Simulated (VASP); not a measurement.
# CdTe: convergence, energy along a vibration (SMASS = -2)

CdTe, atoms displaced along the mode, 2 atoms in the cell. PBE, energy along a line of displacements; PAW potentials Te, Cd (PBE set). VASP 6.6.1.

Wanted: harmonic frequency within 1 %.

Mode: optical mode at Gamma along x.

POSCAR of the starting run:
```
CdTe
1.0
    0.0000000000      3.2050000000      3.2050000000
    3.2050000000      0.0000000000      3.2050000000
    3.2050000000      3.2050000000      0.0000000000
Te Cd
1 1
Direct
    0.2558454208      0.2441545792      0.2441545792
   -0.0066350784      0.0066350784      0.0066350784

    0.0093672869   0.0000000000   0.0000000000
   -0.0106327131   0.0000000000   0.0000000000
```

The series start from k mesh: 4 × 4 × 4; Cutoff (eV): 360; Step along the mode (Å): 0.02; Electronic threshold (eV): 1e-7; Precision and projection: Accurate, reciprocal space. Each series keeps the choices made before it, and each single choice may use up half of a tolerance.

## k mesh

| k mesh | Harmonic frequency (THz) | Time (s) |
|---|---|---|
| 2 × 2 × 2 | 4.653 | 21 |
| 3 × 3 × 3 | 4.671 | 23 |
| 4 × 4 × 4 | 4.669 | 39 |
| 5 × 5 × 5 | 4.666 | 57 |
| 7 × 7 × 7 (reference) | 4.667 | 128 |

Chosen: 2 × 2 × 2, the loosest value from which every tighter one stays within half of the tolerance.

## Cutoff (eV)

| Cutoff (eV) | Harmonic frequency (THz) | Time (s) |
|---|---|---|
| 200 | 4.47 | 13 |
| 240 | 4.611 | 14 |
| 280 | 4.655 | 20 |
| 320 | 4.654 | 24 |
| 360 | 4.653 | 21 |
| 420 (reference) | 4.659 | 24 |

Chosen: 280.

## Electronic threshold (eV)

| Electronic threshold (eV) | Harmonic frequency (THz) | Time (s) |
|---|---|---|
| 0.001 | 4.644 | 19 |
| 0.0001 | 4.645 | 17 |
| 1e-5 | 4.645 | 21 |
| 1e-6 | 4.645 | 24 |
| 1e-7 | 4.645 | 26 |
| 1e-8 (reference) | 4.645 | 24 |

Chosen: 0.001.

## Precision and projection

| Precision and projection | Harmonic frequency (THz) | Time (s) |
|---|---|---|
| Accurate, reciprocal space | 4.644 | 19 |
| Normal, reciprocal space | 4.645 | 11 |
| Normal, Auto | 4.669 | 12 |

Chosen: Normal, reciprocal space, the fastest of those that stay within half of the tolerance.

Also changed on the way: Step along the mode (Å): 0.08.

## All choices together

| Input | Harmonic frequency (THz) | Time (s) |
|---|---|---|
| defaults on a coarse mesh (naive) | 4.636 | 4.6 |
| chosen settings | 4.645 | 11 |
| reference settings throughout | 4.673 | 166 |

The tolerance is met.

## The input

INCAR:
```
ALGO = Normal
EDIFF = 0.001
ENCUT = 280
GGA = PE
IBRION = 0
ISMEAR = 0
ISYM = 0
KPAR = 2
LASPH = True
LCHARG = False
LREAL = False
LWAVE = False
NELMIN = 4
NSW = 9
POTIM = 1
PREC = Normal
SIGMA = 0.03
SMASS = -2
```

KPOINTS:
```
Automatic mesh
0
Gamma
  2 2 2
  0 0 0
```

POSCAR:
```
CdTe
1.0
    0.0000000000      3.2050000000      3.2050000000
    3.2050000000      0.0000000000      3.2050000000
    3.2050000000      3.2050000000      0.0000000000
Te Cd
1 1
Direct
    0.2733816834      0.2266183166      0.2266183166
   -0.0265403135      0.0265403135      0.0265403135

    0.0374691476   0.0000000000   0.0000000000
   -0.0425308524   0.0000000000   0.0000000000
```

Commands:
```
cat potpaw_PBE.64/Te/POTCAR potpaw_PBE.64/Cd/POTCAR > POTCAR
mpirun -np 2 vasp_std > vasp.out
```

The naive input happens to agree within the tolerance here, in 4.6 s.

Limits: NELMIN = 4 forces that many electronic steps, so a loose EDIFF looks better here than it is.

The chosen input took VASP 6.6.1 11 s on 2 cores (Intel Xeon Platinum 8488C (Sapphire Rapids)), a shared host.

## An input that fails: POTIM multiplies the typed steps tenfold

It runs to its end, but against the unchanged starting input it is off by 499 % in the harmonic frequency.

Changes against the starting input:
```
- POTIM = 1
+ POTIM = 10
```
